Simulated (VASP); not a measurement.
# LaNi2As2: structure and properties in VASP, part 6 of 15

Aim: relax LaNi2As2 with PBEsol + U, compute its properties on that cell and hold them against experiment. The start is a computed cell from the Materials Project.

VASP 6.6.1, plane waves and PAW; the level of theory is named at each step.

Still holding for the runs below: A U on the itinerant d states of such a compound is hard to justify; it moves the bands at the Fermi level.

So far. Step 6 (Magnetic start: antiferromagnetic, q = (1/2, 0, 0)): The energy lies -0.2 meV an atom from the first pattern, and both runs end without moments, so a difference comes from cell, mesh or thresholds alone. The moments fall under 0.1 μB, and the mesh shows no gap. Step 7 (The orders side by side): All patterns lost their moments. Runs that ended non-magnetic differ by up to 0.5 meV an atom among themselves, which can come from the unlike meshes of the cells or from a run that isn't fully settled.

### Step 8. Full relaxation (PBEsol + U)

This step: PBEsol, DFT+U (Ni d 4 eV), zero-moment start; plane waves and PAW (La, Ni, As) (VASP 6.6.1).

System of this step: LaNi2As2. It takes space group I4/mmm (No. 139, tetragonal). Conventional cell: a = 4.111 Å, b = 4.111 Å, c = 10.036 Å, α = 90.00°, β = 90.00°, γ = 90.00°. Nearest to La lie 10 As at 3.22 to 3.63 Å and 8 Ni at 3.24 Å. Ni has 4 As at 2.34 Å and 4 Ni at 2.91 Å and 4 La at 3.24 Å nearest. Nearest to As lie 4 Ni at 2.34 Å and 5 As at 2.77 to 3.67 Å and 5 La at 3.22 to 3.63 Å. Farther neighbours are not listed.

Properties are meant for the cell that this level of theory prefers, so cell and atoms are relaxed first (ISIF = 3) until forces and stress are small; EDIFFG sets the threshold.

The input, INCAR:

```
SYSTEM = LaNi2As2
PREC = Accurate
ENCUT = 400
EDIFF = 1E-06
NELM = 150
ISMEAR = 1
SIGMA = 0.2
LREAL = .FALSE.
ALGO = Normal
GGA = PS
NBANDS = 29
ISPIN = 2
MAGMOM = 0 -0 -0 0 0
LDAU = .TRUE.
LDAUTYPE = 2
LDAUL = -1 2 -1
LDAUU = 0 4 0
LDAUJ = 0 0 0
LDAUPRINT = 1
LASPH = .TRUE.
LMAXMIX = 6
AMIX = 0.2
BMIX = 1E-04
AMIX_MAG = 0.8
BMIX_MAG = 1E-04
LORBIT = 11
LWAVE = .FALSE.
LCHARG = .FALSE.
KPAR = 8
IBRION = 2
NSW = 60
ISIF = 3
EDIFFG = -0.01
```

The input, POSCAR:

```
LaNi2As2
1.0
   -2.0553376152      2.0553376152      5.0182108307
    2.0553376152     -2.0553376152      5.0182108307
    2.0553376152      2.0553376152     -5.0182108307
La Ni As
1 2 2
Direct
    0.0000000000      0.0000000000      0.0000000000
    0.2500000000      0.7500000000      0.5000000000
    0.7500000000      0.2500000000      0.5000000000
    0.6381608600      0.6381608600      0.0000000000
    0.3618391400      0.3618391400      0.0000000000
```

The input, KPOINTS:

```
Automatic mesh
0
Gamma
8 8 8
0 0 0
```

PAW data sets: La, Ni and As (PBE family, release 64).

Started as:

```bash
$ mpirun -np 8 vasp_std
```

The log of the run:

```text
[... set-up lines as in an earlier step ...]
 entering main loop
       N       E                     dE             d eps       ncg     rms          rms(c)
DAV:   1     0.286699088696E+03    0.28670E+03   -0.13546E+04  7012   0.159E+03
DAV:   2     0.134119321213E+02   -0.27329E+03   -0.25510E+03  7352   0.294E+02
DAV:   3    -0.257478817280E+02   -0.39160E+02   -0.36751E+02  8541   0.132E+02
DAV:   4    -0.286734698832E+02   -0.29256E+01   -0.28662E+01 11988   0.365E+01
DAV:   5    -0.287869620316E+02   -0.11349E+00   -0.11330E+00 10510   0.647E+00    0.138E+01
DAV:   6    -0.282978053065E+02    0.48916E+00   -0.18354E+01 11368   0.490E+01    0.898E+00
DAV:   7    -0.275850477633E+02    0.71276E+00   -0.36210E+00 10150   0.259E+01    0.579E+00
DAV:   8    -0.277490395674E+02   -0.16399E+00   -0.28215E+00 12225   0.123E+01    0.422E+00
DAV:   9    -0.275491685756E+02    0.19987E+00   -0.82526E-01 11419   0.109E+01    0.126E+00
DAV:  10    -0.275343930641E+02    0.14776E-01   -0.10126E-01 11353   0.189E+00    0.673E-01
DAV:  11    -0.275339529076E+02    0.44016E-03   -0.18885E-02 11372   0.869E-01    0.279E-01
DAV:  12    -0.275339600816E+02   -0.71740E-05   -0.41998E-03 13254   0.500E-01    0.168E-01
DAV:  13    -0.275345083779E+02   -0.54830E-03   -0.16190E-03 11770   0.272E-01    0.100E-01
DAV:  14    -0.275344544441E+02    0.53934E-04   -0.58097E-04 12984   0.229E-01    0.422E-02
DAV:  15    -0.275345056785E+02   -0.51234E-04   -0.37065E-04 10952   0.115E-01    0.285E-02
DAV:  16    -0.275345116120E+02   -0.59336E-05   -0.49823E-05 13211   0.573E-02    0.217E-02
DAV:  17    -0.275345170191E+02   -0.54070E-05   -0.35602E-05 10624   0.322E-02    0.244E-02
DAV:  18    -0.275345079239E+02    0.90952E-05   -0.38327E-05 12768   0.647E-02    0.610E-03
DAV:  19    -0.275345084706E+02   -0.54674E-06   -0.34147E-06 10033   0.106E-02
   1 F= -.27534508E+02 E0= -.27535385E+02  d E =-.275345E+02  mag=    -0.0000
 curvature:   0.00 expect dE= 0.000E+00 dE for cont linesearch  0.000E+00
 trial: gam= 0.00000 g(F)=  0.342E-05 g(S)=  0.146E+00 ort = 0.000E+00 (trialstep = 0.100E+01)
 search vector abs. value=  0.146E+00
 bond charge predicted
       N       E                     dE             d eps       ncg     rms          rms(c)
DAV:   1    -0.300404942881E+02   -0.25060E+01   -0.37238E+01  9096   0.689E+01    0.150E+01
DAV:   2    -0.286951446673E+02    0.13453E+01   -0.24680E+01 11522   0.666E+01    0.650E+00
DAV:   3    -0.277536807998E+02    0.94146E+00   -0.39121E+00  9956   0.307E+01    0.290E+00
DAV:   4    -0.276685126653E+02    0.85168E-01   -0.22880E+00 12236   0.116E+01    0.323E+00
DAV:   5    -0.275480147324E+02    0.12050E+00   -0.68676E-01 11724   0.107E+01    0.744E-01
DAV:   6    -0.275438251374E+02    0.41896E-02   -0.50589E-02 10846   0.138E+00    0.494E-01
DAV:   7    -0.275420242196E+02    0.18009E-02   -0.61645E-03 12793   0.568E-01    0.329E-01
DAV:   8    -0.275420058757E+02    0.18344E-04   -0.44656E-03 12430   0.795E-01    0.976E-02
DAV:   9    -0.275418905509E+02    0.11532E-03   -0.16698E-03 11486   0.419E-01    0.493E-02
DAV:  10    -0.275419008377E+02   -0.10287E-04   -0.14144E-04 11408   0.828E-02    0.607E-02
DAV:  11    -0.275419114463E+02   -0.10609E-04   -0.78117E-05 12869   0.825E-02    0.403E-02
DAV:  12    -0.275419348567E+02   -0.23410E-04   -0.87184E-05 11362   0.630E-02    0.211E-02
DAV:  13    -0.275419361037E+02   -0.12470E-05   -0.10049E-05 11365   0.204E-02    0.191E-02
DAV:  14    -0.275419362950E+02   -0.19132E-06   -0.71371E-06  9756   0.196E-02
   2 F= -.27541936E+02 E0= -.27542780E+02  d E =-.742782E-02  mag=    -0.0000
[...]
3 F= -.27574078E+02 E0= -.27574980E+02  d E =-.395695E-01  mag=     0.0000
[...]
4 F= -.27574083E+02 E0= -.27574983E+02  d E =-.395741E-01  mag=    -0.0000
[...]
5 F= -.27580340E+02 E0= -.27581288E+02  d E =-.625786E-02  mag=     0.0000
[...]
6 F= -.27582413E+02 E0= -.27583441E+02  d E =-.832998E-02  mag=     0.0000
[...]
7 F= -.27582481E+02 E0= -.27583491E+02  d E =-.839884E-02  mag=    -0.0000
[...]
8 F= -.27582265E+02 E0= -.27583296E+02  d E =0.216589E-03  mag=    -0.0000
 trial-energy change:    0.000217  1 .order    0.000129   -0.000472    0.000731
 step:   0.3256(harm=  0.4246)  dis= 0.00005  next Energy=   -27.582550 (dE=-0.687E-04)
 bond charge predicted
       N       E                     dE             d eps       ncg     rms          rms(c)
DAV:   1    -0.275864401951E+02   -0.41756E-02   -0.60928E-02  9120   0.285E+00    0.553E-01
DAV:   2    -0.275839375030E+02    0.25027E-02   -0.31296E-02 10490   0.256E+00    0.213E-01
DAV:   3    -0.275829187049E+02    0.10188E-02   -0.46347E-03 11150   0.976E-01    0.130E-01
DAV:   4    -0.275825970661E+02    0.32164E-03   -0.21291E-03 10996   0.359E-01    0.575E-02
DAV:   5    -0.275825411931E+02    0.55873E-04   -0.55291E-04 12145   0.274E-01    0.293E-02
DAV:   6    -0.275825230491E+02    0.18144E-04   -0.98091E-05 11902   0.123E-01    0.201E-02
DAV:   7    -0.275825226756E+02    0.37357E-06   -0.14254E-05 12116   0.360E-02    0.112E-02
DAV:   8    -0.275825221558E+02    0.51979E-06   -0.10839E-05 10725   0.313E-02    0.285E-03
DAV:   9    -0.275825222192E+02   -0.63425E-07   -0.36093E-06  9406   0.112E-02
   9 F= -.27582522E+02 E0= -.27583539E+02  d E =-.407599E-04  mag=     0.0000
 curvature:  -0.21 expect dE=-0.246E-05 dE for cont linesearch -0.117E-08
 trial: gam= 0.02863 g(F)=  0.442E-05 g(S)=  0.742E-05 ort =-0.157E-05 (trialstep = 0.930E+00)
 search vector abs. value=  0.121E-04
 reached required accuracy - stopping structural energy minimisation
```

It took 8.7 min on 8 MPI ranks of Intel Xeon Platinum 8259CL at 2.50GHz (Skylake/Cascade Lake), shared host; peak memory 3.5 GiB.

From OUTCAR (step 8):

```text
   NELECT =      41.0000    total number of electrons

atom =   2  type =  2  l = 2

 onsite density matrix

spin component  1

  0.9233  0.0000  0.0000 -0.0000 -0.0000
  0.0000  0.8640 -0.0000 -0.0000 -0.0000
  0.0000 -0.0000  0.8786  0.0000  0.0000
 -0.0000 -0.0000  0.0000  0.8640 -0.0000
 -0.0000 -0.0000  0.0000 -0.0000  0.8480

spin component  2

 occupancies and eigenvectors

  o =  0.8480  v =  0.0000  0.0000  0.0000  0.0000  0.0000  0.0000 -0.0000 -0.0000 -0.0000  1.0000      0.0000  0.0000  0.0000  0.0000  0.0000  0.0000  0.0000  0.0000  0.0000  0.0000
  o =  0.8480  v =  0.0000 -0.0000  0.0000  0.0000 -1.0000  0.0000  0.0000  0.0000  0.0000  0.0000      0.0000  0.0000  0.0000  0.0000  0.0000  0.0000  0.0000  0.0000  0.0000  0.0000
  o =  0.8640  v =  0.0000  0.0000  0.0000  0.0000  0.0000  0.0000  0.3788  0.0000  0.9255  0.0000      0.0000  0.0000  0.0000  0.0000  0.0000  0.0000  0.0000  0.0000  0.0000  0.0000
  o =  0.8640  v =  0.0000  0.0000  0.0000  0.0000  0.0000  0.0000 -0.9255 -0.0000  0.3788 -0.0000      0.0000  0.0000  0.0000  0.0000  0.0000  0.0000  0.0000  0.0000  0.0000  0.0000
  o =  0.8640  v =  0.0000  0.1569  0.0000  0.9876  0.0000  0.0000  0.0000  0.0000  0.0000  0.0000      0.0000  0.0000  0.0000  0.0000  0.0000  0.0000  0.0000  0.0000  0.0000  0.0000
  o =  0.8640  v =  0.0000 -0.9876  0.0000  0.1569  0.0000  0.0000  0.0000  0.0000  0.0000  0.0000      0.0000  0.0000  0.0000  0.0000  0.0000  0.0000  0.0000  0.0000  0.0000  0.0000
  o =  0.8786  v =  0.0000  0.0000  1.0000 -0.0000  0.0000  0.0000  0.0000  0.0000  0.0000  0.0000      0.0000  0.0000  0.0000  0.0000  0.0000  0.0000  0.0000  0.0000  0.0000  0.0000
  o =  0.8786  v =  0.0000  0.0000  0.0000  0.0000  0.0000  0.0000 -0.0000  1.0000 -0.0000  0.0000      0.0000  0.0000  0.0000  0.0000  0.0000  0.0000  0.0000  0.0000  0.0000  0.0000
  o =  0.9233  v =  0.0000  0.0000  0.0000  0.0000  0.0000  1.0000  0.0000  0.0000  0.0000  0.0000      0.0000  0.0000  0.0000  0.0000  0.0000  0.0000  0.0000  0.0000  0.0000  0.0000
  o =  0.9233  v =  1.0000  0.0000  0.0000  0.0000  0.0000  0.0000  0.0000  0.0000  0.0000  0.0000      0.0000  0.0000  0.0000  0.0000  0.0000  0.0000  0.0000  0.0000  0.0000  0.0000

atom =   3  type =  2  l = 2

 onsite density matrix

spin component  1

  0.9233  0.0000  0.0000  0.0000 -0.0000
  0.0000  0.8640 -0.0000 -0.0000  0.0000
  0.0000 -0.0000  0.8786  0.0000 -0.0000
  0.0000 -0.0000  0.0000  0.8640 -0.0000
 -0.0000  0.0000 -0.0000 -0.0000  0.8480

spin component  2

 occupancies and eigenvectors

  o =  0.8480  v =  0.0000  0.0000  0.0000  0.0000  0.0000  0.0000 -0.0000 -0.0000 -0.0000 -1.0000      0.0000  0.0000  0.0000  0.0000  0.0000  0.0000  0.0000  0.0000  0.0000  0.0000
  o =  0.8480  v =  0.0000  0.0000 -0.0000  0.0000 -1.0000  0.0000  0.0000  0.0000  0.0000  0.0000      0.0000  0.0000  0.0000  0.0000  0.0000  0.0000  0.0000  0.0000  0.0000  0.0000
  o =  0.8640  v =  0.0000  0.0000  0.0000  0.0000  0.0000  0.0000 -0.0889  0.0000 -0.9960  0.0000      0.0000  0.0000  0.0000  0.0000  0.0000  0.0000  0.0000  0.0000  0.0000  0.0000
  o =  0.8640  v =  0.0000  0.0000  0.0000  0.0000  0.0000  0.0000  0.9960 -0.0000 -0.0889 -0.0000      0.0000  0.0000  0.0000  0.0000  0.0000  0.0000  0.0000  0.0000  0.0000  0.0000
  o =  0.8640  v =  0.0000  0.9975  0.0000 -0.0704 -0.0000  0.0000  0.0000  0.0000  0.0000  0.0000      0.0000  0.0000  0.0000  0.0000  0.0000  0.0000  0.0000  0.0000  0.0000  0.0000
  o =  0.8640  v =  0.0000 -0.0704 -0.0000 -0.9975 -0.0000  0.0000  0.0000  0.0000  0.0000  0.0000      0.0000  0.0000  0.0000  0.0000  0.0000  0.0000  0.0000  0.0000  0.0000  0.0000
  o =  0.8786  v =  0.0000 -0.0000  1.0000 -0.0000 -0.0000  0.0000  0.0000  0.0000  0.0000  0.0000      0.0000  0.0000  0.0000  0.0000  0.0000  0.0000  0.0000  0.0000  0.0000  0.0000
  o =  0.8786  v =  0.0000  0.0000  0.0000  0.0000  0.0000  0.0000  0.0000  1.0000  0.0000 -0.0000      0.0000  0.0000  0.0000  0.0000  0.0000  0.0000  0.0000  0.0000  0.0000  0.0000
  o =  0.9233  v =  0.0000  0.0000  0.0000  0.0000  0.0000  1.0000  0.0000  0.0000  0.0000  0.0000      0.0000  0.0000  0.0000  0.0000  0.0000  0.0000  0.0000  0.0000  0.0000  0.0000
  o =  0.9233  v =  1.0000  0.0000  0.0000  0.0000  0.0000  0.0000  0.0000  0.0000  0.0000  0.0000      0.0000  0.0000  0.0000  0.0000  0.0000  0.0000  0.0000  0.0000  0.0000  0.0000

 E-fermi :   9.2205

 spin component 1
 k-point     1 :       0.0000    0.0000    0.0000
  band No.  band energies     occupation
    ...
     16       7.3498      1.00000
     17       7.3498      1.00000
     18       7.4155      1.00000
     19       7.7657      1.00000
     20       8.3496      1.00000
     21       9.7227     -0.00110
     22       9.7227     -0.00110
     23      11.0205     -0.00000
     24      11.7741     -0.00000
     25      11.8834     -0.00000
    ...

 k-point     2 :       0.1250    0.0000    0.0000
  band No.  band energies     occupation
    ...
     16       7.2467      1.00000
     17       7.3290      1.00000
     18       7.3376      1.00000
     19       7.9520      1.00000
     20       8.3200      1.00000
     21       9.4881     -0.03377
     22       9.8022     -0.00015
     23      11.2463     -0.00000
     24      11.7716     -0.00000
     25      11.8840     -0.00000
    ...

  Total        0.0076717      0.0076717     -0.0255236      0.0000000      0.0000000      0.0000000
  in kB        0.1505782      0.1505782     -0.5009737      0.0000000      0.0000000      0.0000000
  external PRESSURE =      -0.0666057 kB  Pullay stress =       0.0000000 kB

 POSITION                                       TOTAL-FORCE (eV/Angst)
 -----------------------------------------------------------------------------------
      0.00000      0.00000     -0.00000        -0.000000     -0.000000     -0.000000
      2.04251      0.00000      2.44579        -0.000000     -0.000000     -0.000000
      0.00000      2.04251      2.44579        -0.000000     -0.000000     -0.000000
      0.00000      0.00000      6.22598         0.000000      0.000000      0.006767
      0.00000      0.00000      3.55720        -0.000000     -0.000000     -0.006767
 -----------------------------------------------------------------------------------
    total drift:                                0.000000     -0.000000     -0.000000

  FREE ENERGIE OF THE ION-ELECTRON SYSTEM (eV)
  ---------------------------------------------------
  free  energy   TOTEN  =       -27.5825222192 eV

  energy  without entropy=      -27.5855727334  energy(sigma->0) =      -27.58353906

 reached required accuracy - stopping structural energy minimisation

 magnetization (x)
# of ion       s       p       d       f       tot
--------------------------------------------------
    1        0.000   0.000   0.000   0.000   0.000
    2        0.000  -0.000  -0.000   0.000  -0.000
    3        0.000  -0.000  -0.000   0.000  -0.000
    4       -0.000  -0.000  -0.000   0.000  -0.000
    5       -0.000  -0.000  -0.000   0.000  -0.000
--------------------------------------------------
tot          0.000  -0.000   0.000   0.000   0.000

[... 7 parts as in an earlier step ...]

[... 11 further parts left out ...]
```

CONTCAR:

```
LaNi2As2
   1.00000000000000
    -2.0425096218131040    2.0425096218131040    4.8915894437164358
     2.0425096218131040   -2.0425096218131040    4.8915894437164358
     2.0425096218131040    2.0425096218131040   -4.8915894437164358
  La              Ni              As
     1     2     2
Direct
     0.0000000000000000    0.0000000000000000    0.0000000000000000
     0.2500000000000000    0.7500000000000000    0.5000000000000000
     0.7500000000000000    0.2500000000000000    0.5000000000000000
     0.6363968047137813    0.6363968047137813    0.0000000000000000
     0.3636031952862189    0.3636031952862189    0.0000000000000000
```

This run allows spin, but its moments start at zero, where symmetry between the spins tends to hold them, which is where the search above led. Its electron count is odd, so without a moment it is a metal by construction. The run keeps the 16 symmetry operations of its start, so it cannot find a distortion of lower symmetry.

The steps of the relaxation:

```tsv
step	energy less that of the first step (eV)	largest force (eV/Å)	pressure (GPa)	volume (Å³)
1	0.0000	0.0059	-4.20	84.80
2	-0.0074	0.3849	4.33	79.45
3	-0.0396	0.1978	0.06	81.94
4	-0.0396	0.2017	0.15	81.88
5	-0.0458	0.1037	0.04	81.71
6	-0.0479	0.0230	0.20	81.50
7	-0.0480	0.0005	0.24	81.53
8	-0.0478	0.0197	-0.38	81.84
9	-0.0480	0.0068	-0.01	81.63
```

```tsv
conventional cell, symmetrised	before	after	change
a (Å)	4.111	4.085	-0.6 %
b (Å)	4.111	4.085	-0.6 %
c (Å)	10.036	9.783	-2.5 %
volume (Å³/atom)	16.96	16.33	-3.7 %
```

The atoms that moved most (Å, as changes of fractional coordinates times the final cell):

```tsv
atom	dx	dy	dz	length
As4	0.000	0.000	-0.017	0.017
As5	0.000	0.000	0.017	0.017
```

The relaxed structure:

```
La Ni As
1.0
    -2.04251    2.04251    4.89159
     2.04251   -2.04251    4.89159
     2.04251    2.04251   -4.89159
La Ni As
1 2 2
Direct
  0.00000 0.00000 0.00000
  0.25000 0.75000 0.50000
  0.75000 0.25000 0.50000
  0.63640 0.63640 0.00000
  0.36360 0.36360 0.00000
```

This step gave:

* electrons: 41
* bands: 29
* irreducible k-points: 59
* symmetry operations: 16
* free energy (TOTEN): -27.58 eV
* energy at zero smearing: -27.58 eV
* Fermi energy: 9.220 eV
* pressure: -0.006661 GPa
* SCF cycles over all ionic steps: 95

It ends with a largest force of 0.007 eV/Å and a pressure of -0.01 GPa.

(Part 6 of 15 ends here.)

[Lines on the potential files, build, host, timing and source positions are cut from VASP's logs without a mark.]

[Logs are printed without paths, hosts, clocks, repeated set-up lines and the standing remarks that a program may print on its own settings, such as how far it seeks lower states.]

[Hosts, paths, dates, database ids (printed as entryN), source tags and the programs' standing remarks are cut or masked in the printed files.]

[A measured line is paired with the nearest computed mode of its activity, which favours agreement.]

[In band tables of VASP the shares of atoms and orbitals are scaled to a sum of 1 inside the atoms' spheres.]
